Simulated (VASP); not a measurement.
**Al14CN16 (a cell with a defect): single point with PBE**

System: Al14CN16 (a cell with a defect).

```xyz
31
Lattice="6.2595 0.0000 0.0000 -3.1298 5.4209 0.0000 0.0000 0.0000 10.0348" Properties=species:S:1:pos:R:3 pbc="T T T"
C     2.0561    0.6189    2.6702
N     1.8850    0.7220    3.9955
N    -0.2423    1.9345    1.8199
N     1.4800    0.9489    9.4186
N    -0.0557    1.8443    7.0449
N     0.0153    3.6913    4.4373
N    -1.4379    4.7984    1.9905
N    -0.0577    3.6844    9.4302
N    -1.6059    4.5636    6.8930
N     4.5573    0.7954    4.4110
N     2.9389    1.5570    1.9821
N     4.6054    0.9155    9.4297
N     3.0714    1.8230    6.8930
N     3.1275    3.6198    4.4067
N     1.6021    4.4815    1.9007
N     3.1248    3.6150    9.5276
N     1.5633    4.5191    6.9811
Al    1.4878    0.9482    7.5011
Al   -0.0866    1.8549   10.0023
Al    0.0666    3.5610    2.5935
Al   -1.5557    4.4652    5.0000
Al   -0.0462    3.6433    7.4981
Al   -1.5653    4.6066   10.0611
Al    4.7461    0.8542    2.5625
Al    3.1527    1.8390    5.0047
Al    4.6484    0.9287    7.4946
Al    3.0485    1.7610   10.0557
Al    3.1185    3.6214    2.5514
Al    1.5634    4.4795    5.0882
Al    3.1121    3.6278    7.5649
Al    1.5322    4.5316   10.0335
```

```yaml
Program: VASP 6.6.1
Task: single point
Functional: PBE
Potentials_or_basis: VASP PAW PBE potentials, release 64 (C_h, N_h, Al)
Cutoff: 910 eV
k_mesh: 1 × 1 × 1, shifted
Occupations: gaussian, width 0.01 eV
Spin: collinear spin
Fixed_moment: 2 μB
Dipole_correction: no
Further_INCAR_settings: LREAL = Auto; ALGO = Normal; EDIFF = 1e-06; NBANDS = 88
```

```json
{
 "Pressure": "-2.4 GPa",
 "Largest force": "0.392 eV/Å",
 "Net moment": "2.00 μB per cell",
 "Site moments": "C +0.01; N +0.07, +0.08, +0.01, +0.18, +0.22, +0.02, -0.00, +0.25, +0.00 (each value once); Al -0.00, +0.00, -0.01 (each value once) μB",
 "Valence electrons inside the program's atomic spheres": "C 1.36; N 2.26, 2.24, 2.23, 2.25, 2.27 (each value once); Al 0.81, 0.80, 0.79, 0.75, 0.82 (each value once)"
}
```

Forces on the atoms (eV/Å):
```
C   -0.057  0.007  0.067
N    0.032 -0.124  0.045
N   -0.239  0.150  0.151
N    0.092 -0.047 -0.141
N   -0.228  0.081 -0.007
N    0.154 -0.039 -0.009
N   -0.284 -0.188  0.007
N    0.187 -0.154 -0.123
N   -0.130  0.049  0.036
N    0.219 -0.052  0.016
N    0.037  0.309  0.000
N    0.177 -0.117 -0.138
N   -0.142  0.111  0.082
N    0.069 -0.096  0.089
N   -0.073  0.034  0.092
N    0.203 -0.099 -0.055
N   -0.164  0.061 -0.167
Al   0.271 -0.150  0.061
Al  -0.164  0.106  0.200
Al   0.048 -0.121 -0.345
Al  -0.207  0.322 -0.087
Al   0.117  0.107  0.109
Al  -0.126  0.017  0.129
Al   0.129  0.014 -0.119
Al  -0.196 -0.134 -0.160
Al  -0.012 -0.136  0.079
Al  -0.071  0.094  0.121
Al   0.125 -0.072 -0.132
Al   0.209  0.094  0.123
Al   0.129 -0.085  0.041
Al  -0.104  0.055  0.035
```

Stress tensor (GPa, compression positive):
```
-1.27 -2.99 -0.06
-2.99 -4.80  0.37
-0.06  0.37 -1.00
```

Wall time 31 min on 1 thread of Intel(R) Xeon(R) Platinum 8488C (Sapphire Rapids), on a shared host, peak memory 1.4 GiB.

Caveat: the k points lie up to 1.16 Å⁻¹ apart; the cutoff is under 1.25 times the usual one of these potentials, so pressure, stress and relaxed cells hold a basis-set (Pulay) error; the total moment is fixed, so each spin has its own Fermi level.
